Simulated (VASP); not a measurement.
# Al16AgO24 (a cell with a defect) in VASP: further runs, part 2 of 2

VASP 6.6.1. The steps go on from the part before.

## Step 4: Single point, PBE

Input file INCAR:

```
SYSTEM = Al16AgO24
PREC = Accurate ; ENCUT = 520
EDIFF = 1E-6 ; ISMEAR = -1
SIGMA = 0.01 ; LREAL = Auto
LASPH = .TRUE. ; NELM = 80
ALGO = Normal ; ISIF = 2
LWAVE = .FALSE. ; LCHARG = .TRUE.
GGA = PE ; LELF = .TRUE.
LVHAR = .TRUE. ; NBANDS = 128
NELECT = 202.0
```

Input file KPOINTS:

```
Automatic mesh
0
Gamma
  2 2 2
  0.5 0.5 0.5
```

Input file POSCAR:

```
Al16AgO24
1.0
    2.4039417600      1.3879164200      4.3742070900
   -4.8078835200      2.7758328500      8.7484141900
    0.0000000000     -5.5516656900      8.7484141900
Al O Ag
16 24 1
Direct
    0.6391750500      0.3153094100      0.3320820600
    0.8453832700      0.4186328100      0.4316048700
    0.1270081500      0.0616236100      0.0754881000
    0.3285969400      0.1291854200      0.2022597300
    0.6630840800      0.3109959200      0.8152649200
    0.8886191100      0.4486494700      0.9115837900
    0.1455411200      0.0757716800      0.5685759500
    0.3403613000      0.1798293800      0.6778264200
    0.6609248400      0.8081111800      0.3276653700
    0.8471081900      0.9160417400      0.4302234000
    0.1041857400      0.6526192400      0.0486959500
    0.3719684300      0.6722204900      0.1832007400
    0.6450826300      0.8378450900      0.8154863400
    0.8204492400      0.9546284600      0.9148660500
    0.1524619700      0.5734101800      0.5735059200
    0.3508876900      0.6893042800      0.6689477000
    0.4408152200      0.0083808800      0.3845422700
    0.9167289800      0.1167716300      0.2768400600
    0.0351061200      0.3150559900      0.2798362300
    0.7566587600      0.1706870000      0.0279829200
    0.2445059700      0.2797387200      0.4729942100
    0.6112969100      0.4806621900      0.1190515100
    0.4372508900      0.0374661600      0.8708587100
    0.9560065300      0.1292342500      0.7637328700
    0.0309753500      0.3799515800      0.7318052700
    0.7219061700      0.2184281300      0.5488938600
    0.2471867000      0.2710706900      0.9677127200
    0.5520695000      0.4716497200      0.6292480700
    0.4482489300      0.5240629600      0.3798314000
    0.9577341900      0.6167890000      0.2721908900
    0.0504201300      0.8627660900      0.2296240400
    0.7296389900      0.7410507700      0.0200832600
    0.2553815400      0.7734586000      0.4701769100
    0.5337357000      0.9537306400      0.1346694000
    0.4570928700      0.5922044900      0.8522345500
    0.9660250100      0.6373722700      0.7721634700
    0.0432211000      0.8855674600      0.7188050700
    0.7621838700      0.7142578200      0.5259798700
    0.2221521800      0.8175035700      0.9676907500
    0.5551599000      0.9717291000      0.6209206300
    1.3680104500      0.3936947000      0.0646295600
```

Command:

```
> cat potpaw_PBE.64/Al/POTCAR potpaw_PBE.64/O/POTCAR potpaw_PBE.64/Ag/POTCAR > POTCAR
> mpirun -np 1 vasp_std > vasp.out
```

Run time: 10 min. Hardware: 1 thread of Oxide Virtual Turin-like, shared host; peak memory 0.57 GiB.

The run converged. Its results:

| Property | Result |
| --- | --- |
| Free energy | -299.4829 eV |
| Largest force | 0.056 eV/Å |

Forces in eV/Å, atoms in the order of the input:
```
Al   0.007  0.002 -0.024
Al   0.006  0.006  0.006
Al   0.015 -0.005 -0.018
Al  -0.033  0.010  0.018
Al  -0.005  0.001  0.003
Al   0.006  0.007  0.012
Al   0.009  0.017 -0.005
Al  -0.016 -0.023 -0.004
Al  -0.018  0.015 -0.017
Al  -0.008  0.004  0.018
Al  -0.030 -0.026  0.008
Al   0.003  0.007  0.016
Al   0.010 -0.013 -0.014
Al  -0.009  0.011  0.009
Al  -0.002 -0.012 -0.005
Al  -0.005  0.001  0.004
O    0.001 -0.031  0.017
O    0.000  0.008  0.010
O   -0.003 -0.033  0.000
O   -0.020  0.023 -0.006
O    0.008 -0.013 -0.003
O   -0.008  0.004 -0.012
O    0.001 -0.002  0.022
O   -0.006  0.005  0.008
O   -0.007  0.001  0.001
O    0.025  0.043  0.024
O    0.004 -0.004  0.001
O    0.003  0.002 -0.002
O   -0.004  0.009 -0.011
O    0.003 -0.005  0.002
O    0.001 -0.009  0.004
O   -0.008  0.011 -0.015
O    0.000 -0.003  0.001
O    0.022 -0.005 -0.020
O   -0.006  0.021  0.020
O   -0.007 -0.008  0.004
O    0.005 -0.009 -0.001
O    0.007 -0.020 -0.014
O    0.018  0.022  0.006
O   -0.002  0.018 -0.023
Ag   0.045 -0.027 -0.021
```

Levels at points of the mesh, in eV from the Fermi level:
```tsv
k point	band 99	band 100	band 101	band 102	band 103	band 104
(0.25, 0.25, 0.25)	-0.94	-0.77	-0.25	3.77	5.68	5.79
```

Caveat: the k points lie up to 0.61 Å⁻¹ apart; the cell carries a net charge on a neutralising background, which shifts energy and pressure; the cell is charged against a uniform background, so pressure and absolute levels hang on convention.

## Step 5: Single point, HSE06

POSCAR is that of step 4.

Input file INCAR.step1:

```
SYSTEM = Al16AgO24
ALGO = Normal
EDIFF = 1E-5
ENCUT = 520
GGA = PE
ISIF = 2
ISMEAR = -1
LASPH = .TRUE.
LCHARG = .FALSE.
LREAL = Auto
LWAVE = .TRUE.
NBANDS = 128
NELECT = 202.0
NELM = 80
PREC = Accurate
SIGMA = 0.01
```

Input file INCAR.step2:

```
SYSTEM = Al16AgO24
ALGO = Normal
EDIFF = 1E-7
ENCUT = 520
GGA = PE
HFSCREEN = 0.2079
ISIF = 2
ISMEAR = -1
ISTART = 1
LASPH = .TRUE.
LCHARG = .FALSE.
LHFCALC = .TRUE.
LREAL = Auto
LWAVE = .FALSE.
NBANDS = 128
NELECT = 202.0
NELM = 80
PREC = Accurate
PRECFOCK = Fast
SIGMA = 0.01
```

Input file KPOINTS:

```
Automatic mesh
0
Gamma
  1 1 1
  0.25 0.25 0.25
```

Command:

```
> cat potpaw_PBE.64/Al/POTCAR potpaw_PBE.64/O/POTCAR potpaw_PBE.64/Ag/POTCAR > POTCAR
> cp INCAR.step1 INCAR
> mpirun -np 1 vasp_std > vasp.out
> cp INCAR.step2 INCAR
> mpirun -np 1 vasp_std > vasp.out
```

It took 28 min on 1 thread of Oxide Virtual Turin-like, shared host; peak memory 0.69 GiB.

It converged, with:

- Free energy: -361.4916 eV
- Largest force: 0.366 eV/Å

Forces on the atoms (eV/Å):
```
Al   0.084  0.007  0.161
Al   0.083 -0.053 -0.129
Al   0.032 -0.026 -0.095
Al   0.031 -0.089 -0.021
Al   0.223  0.081 -0.137
Al  -0.035  0.184  0.098
Al  -0.012 -0.062  0.022
Al   0.064  0.008 -0.004
Al  -0.036 -0.011  0.067
Al  -0.022 -0.011 -0.048
Al  -0.131  0.143  0.090
Al   0.012 -0.001  0.059
Al  -0.037  0.048  0.059
Al  -0.030  0.060 -0.046
Al  -0.027  0.059  0.019
Al  -0.047  0.000  0.044
O    0.011  0.028 -0.045
O    0.120  0.048  0.046
O   -0.043  0.128 -0.134
O   -0.260 -0.011  0.112
O    0.027  0.000 -0.002
O   -0.031 -0.021 -0.168
O    0.063 -0.023  0.031
O   -0.068 -0.031  0.027
O   -0.062 -0.075  0.036
O   -0.012 -0.011 -0.019
O   -0.125  0.047  0.144
O    0.013 -0.064 -0.001
O   -0.003  0.028  0.029
O   -0.007  0.166 -0.071
O    0.016 -0.029 -0.026
O    0.104  0.014  0.109
O    0.049 -0.042  0.008
O   -0.104  0.043  0.083
O    0.046 -0.350 -0.096
O    0.085 -0.057 -0.014
O   -0.030 -0.022 -0.005
O   -0.047  0.050  0.006
O    0.121 -0.143 -0.239
O    0.007  0.001 -0.015
Ag  -0.023 -0.010  0.065
```

Levels at points of the mesh, in eV from the Fermi level:
```
           k point  band 98  band 99  band 100  band 101  band 102  band 103  band 104  band 105
(0.25, 0.25, 0.25)    -1.53    -1.09     -0.90     -0.33      5.38      7.33      7.44      8.12
```

Caveat: the k points lie up to 1.22 Å⁻¹ apart; the cell carries a net charge on a neutralising background, which shifts energy and pressure; the cell is charged against a uniform background, so pressure and absolute levels hang on convention; the PAW data sets were made with another functional, which shifts forces and pressure a little.

## Step 6: Single point, HSE06

Input file POSCAR:

```
Al16AgO24
1.0
    2.4039417600      1.3879164200      4.3742070900
   -4.8078835200      2.7758328500      8.7484141900
    0.0000000000     -5.5516656900      8.7484141900
Al O Ag
16 24 1
Direct
    0.6577192100      0.3332101500      0.3469382100
    0.8558836300      0.4359401000      0.4319838400
    0.1549670000      0.0603750200      0.0547798500
    0.3309754100      0.1553091000      0.1681960900
    0.6454324100      0.3219640800      0.8211191500
    0.8559338200      0.4457491000      0.9092001000
    0.1482776600      0.0698782700      0.5763982800
    0.3464489100      0.1790204500      0.6752610000
    0.6455638900      0.8216138800      0.3249446300
    0.8552491400      0.9184389900      0.4322757200
    0.1366666200      0.5883351100      0.0678423000
    0.3540246000      0.6827518500      0.1727121200
    0.6477683000      0.8282747800      0.8189305600
    0.8544278900      0.9296975900      0.9197716900
    0.1496121500      0.5767724500      0.5716288700
    0.3546037800      0.6774165000      0.6751182400
    0.4398897700      0.0185978100      0.3805298800
    0.9496813400      0.1127235000      0.3104544200
    0.0337117700      0.3886463100      0.2182424900
    0.7644659500      0.1839600500      0.0098931000
    0.2470731800      0.2882316300      0.4775812900
    0.5655309900      0.5052851800      0.1011307200
    0.4577061200      0.0290753000      0.8626065100
    0.9454470900      0.1268291700      0.7692610800
    0.0526105700      0.3785076300      0.7229825400
    0.7481374300      0.2293868900      0.5358789900
    0.2251146900      0.2729382600      0.9737666000
    0.5508449700      0.4748561200      0.6283496800
    0.4432726600      0.5366582600      0.3742968200
    0.9507938100      0.6276286900      0.2754520800
    0.0450989100      0.8766290500      0.2226901900
    0.7470695500      0.7311402200      0.0220954000
    0.2554813600      0.7744308700      0.4714951600
    0.5359402400      0.9618410000      0.1263727400
    0.4434120200      0.5232244800      0.8788844100
    0.9470054500      0.6336276400      0.7699122600
    0.0600324900      0.8740903200      0.7195425900
    0.7534821200      0.7194287600      0.5286120000
    0.2409823000      0.7901358400      0.9667776400
    0.5530803700      0.9745238400      0.6227005800
    1.5629219900      0.2626626900      0.2069419100
```

Input file INCAR.step1:

```
  PREC = Accurate
  ENCUT = 520
  EDIFF = 1E-5
  ISMEAR = -1
  SIGMA = 0.01
  LREAL = Auto
  LASPH = T
  NELM = 100
  ALGO = Normal
  ISIF = 2
  LWAVE = T
  LCHARG = F
  NBANDS = 128
  GGA = PE
  NELECT = 202.0
```

Input file INCAR.step2:

```
  PREC = Accurate
  ENCUT = 520
  EDIFF = 1E-6
  ISMEAR = -1
  SIGMA = 0.01
  LREAL = Auto
  LASPH = T
  NELM = 100
  ALGO = Normal
  ISIF = 2
  LWAVE = F
  LCHARG = F
  GGA = PE
  LHFCALC = T
  HFSCREEN = 0.2079
  PRECFOCK = Fast
  NBANDS = 128
  ISTART = 1
  NELECT = 202.0
```

KPOINTS is that of step 5.

Potentials or basis: VASP PAW PBE potentials, release 64 (Al, O, Ag).

Command:

```
> cat potpaw_PBE.64/Al/POTCAR potpaw_PBE.64/O/POTCAR potpaw_PBE.64/Ag/POTCAR > POTCAR
> cp INCAR.step1 INCAR
> mpirun -np 1 vasp_std > vasp.out
> cp INCAR.step2 INCAR
> mpirun -np 1 vasp_std > vasp.out
```

OUTCAR:

```text
PREC = Accurate
   ENCUT = 520
   EDIFF = 1E-6
   ISMEAR = -1
   LREAL = Auto
   LASPH = T
   NELM = 100
   ISIF = 2
   GGA = PE
   LHFCALC = T
   HFSCREEN = 0.2079
   PRECFOCK = Fast
   ISTART = 1
   NELECT = 202.0

 ion  position               nearest neighbor table
   1  0.658  0.333  0.347-  26 1.81  19 1.83  29 1.85  21 1.93  18 2.01  22 2.27  41 2.30   2 2.51
                             8 2.69  12 2.86   4 2.86  15 3.30   2 3.32   7 3.34
   2  0.856  0.436  0.432-  28 1.83  30 1.83  21 1.85  26 2.03  29 2.05  19 2.10   1 2.51  15 2.81
                            11 2.90   7 2.91  41 3.10   9 3.12   5 3.14   1 3.32
   3  0.155  0.060  0.055-  23 1.77  31 1.82  20 1.84  34 2.00  27 2.04  18 2.49   4 2.60  41 2.69
                            14 2.78  10 3.00  12 3.04   6 3.06   8 3.07  13 3.30
   4  0.331  0.155  0.168-  18 1.79  34 1.84  27 1.88  20 1.96  17 2.03  19 2.18  41 2.33   3 2.60
                             9 2.73   5 2.83   1 2.86  41 3.30  14 3.34  10 3.34
   5  0.645  0.322  0.821-  28 1.83  20 1.85  24 1.87  27 1.98  35 2.01  25 2.03   6 2.78   8 2.80
                             4 2.83  16 2.84   2 3.14  14 3.20   6 3.21  41 3.48
   6  0.856  0.446  0.909-  36 1.78  27 1.87  22 1.88  25 1.93  35 1.96  20 2.52  41 2.59  15 2.70
[... 308 lines left out ...]
      4     -14.3924      2.00000
      5     -14.3545      2.00000
      6     -14.2609      2.00000
[... 105 lines left out ...]
    112      16.8394      0.00000
    113      16.9449      0.00000
 [bands above 113 left out]

------------------------ aborting loop because EDIFF is reached ----------------------------------------

  FORCE on cell =-STRESS in cart. coord.  units (eV):
  Direction    XX          YY          ZZ          XY          YZ          ZX
  --------------------------------------------------------------------------------------
  -------------------------------------------------------------------------------------
  Total       -6.2148531     -2.6667928      3.9573725     -1.6831299     -2.1749816     -3.7736710
  in kB      -28.4278234    -12.1983760     18.1017132     -7.6989301     -9.9487456    -17.2614304
  external PRESSURE =      -7.5081621 kB  Pullay stress =       0.0000000 kB

 VOLUME and BASIS-vectors are now :
 -----------------------------------------------------------------------------
  energy-cutoff  :      520.00
  volume of cell :      350.27
      direct lattice vectors                 reciprocal lattice vectors
     2.403941760  1.387916420  4.374207090     0.207991728  0.120084080  0.076204287
    -4.807883520  2.775832850  8.748414190    -0.103995864  0.060042040  0.038102144
     0.000000000 -5.551665690  8.748414190    -0.000000000 -0.120084080  0.038102144

 POSITION                                       TOTAL-FORCE (eV/Angst)
 -----------------------------------------------------------------------------------
     -0.02092     -0.08829      8.82722         0.027430     -0.052696      0.196191
     -0.03845     -0.00024     11.33677        -0.034310     -0.029765      0.016890
      0.08226      0.07855      1.68528         0.143482      0.096730     -0.127146
      0.04894     -0.04329      4.27791         0.080883     -0.069789     -0.163115
      0.00362     -2.76905     12.82342         0.088889      0.014768      0.024963
     -0.08549     -2.62229     15.59769        -0.094299      0.192597      0.072648
[... 33 lines left out ...]
     -3.35582      0.01572     16.39247        -0.027023      0.000437     -0.023471
      0.09038      0.36152      6.57063        -0.019103     -0.106081      0.000475
 -----------------------------------------------------------------------------------
    total drift:                               -0.023950     -0.014240     -0.005833

  FREE ENERGIE OF THE ION-ELECTRON SYSTEM (eV)
  ---------------------------------------------------
  free  energy   TOTEN  =      -364.4870970750 eV

  energy  without entropy=     -364.4870970750  energy(sigma->0) =     -364.48709707
```

Run time: 31 min. Hardware: 1 thread of Oxide Virtual Turin-like, shared host; peak memory 0.69 GiB.

Results:

```yaml
Free_energy: -364.4871 eV
Largest_force: 0.299 eV/Å
```

Forces in eV/Å, atoms in the order of the input:
```
Al   0.027 -0.053  0.196
Al  -0.034 -0.030  0.017
Al   0.143  0.097 -0.127
Al   0.081 -0.070 -0.163
Al   0.089  0.015  0.025
Al  -0.094  0.193  0.073
Al   0.023 -0.097  0.013
Al   0.005 -0.017 -0.037
Al  -0.008 -0.033  0.029
Al   0.015 -0.040  0.034
Al  -0.077  0.021  0.032
Al   0.041  0.036 -0.060
Al  -0.009  0.014  0.041
Al   0.039  0.006 -0.049
Al  -0.027  0.034  0.043
Al  -0.031  0.021 -0.051
O   -0.010  0.135  0.084
O   -0.146  0.183 -0.115
O    0.095 -0.084  0.068
O   -0.159 -0.136  0.214
O    0.063  0.129 -0.019
O    0.043 -0.135 -0.193
O   -0.020 -0.072 -0.014
O    0.029  0.038 -0.013
O   -0.035 -0.042  0.035
O   -0.036  0.132 -0.069
O   -0.021 -0.145 -0.029
O    0.002  0.015  0.010
O    0.095 -0.049 -0.038
O    0.016 -0.011 -0.011
O   -0.027  0.046  0.002
O   -0.012  0.038  0.031
O    0.023 -0.038 -0.017
O   -0.137  0.048  0.061
O    0.076 -0.012  0.056
O    0.049 -0.021 -0.032
O   -0.010 -0.014  0.009
O   -0.011  0.022  0.022
O   -0.003 -0.021 -0.035
O   -0.027  0.000 -0.023
Ag  -0.019 -0.106  0.000
```

Caveat: the k points lie up to 1.22 Å⁻¹ apart; the cell carries a net charge on a neutralising background, which shifts energy and pressure; the cell is charged against a uniform background, so pressure and absolute levels hang on convention; the PAW data sets were made with another functional, which shifts forces and pressure a little.
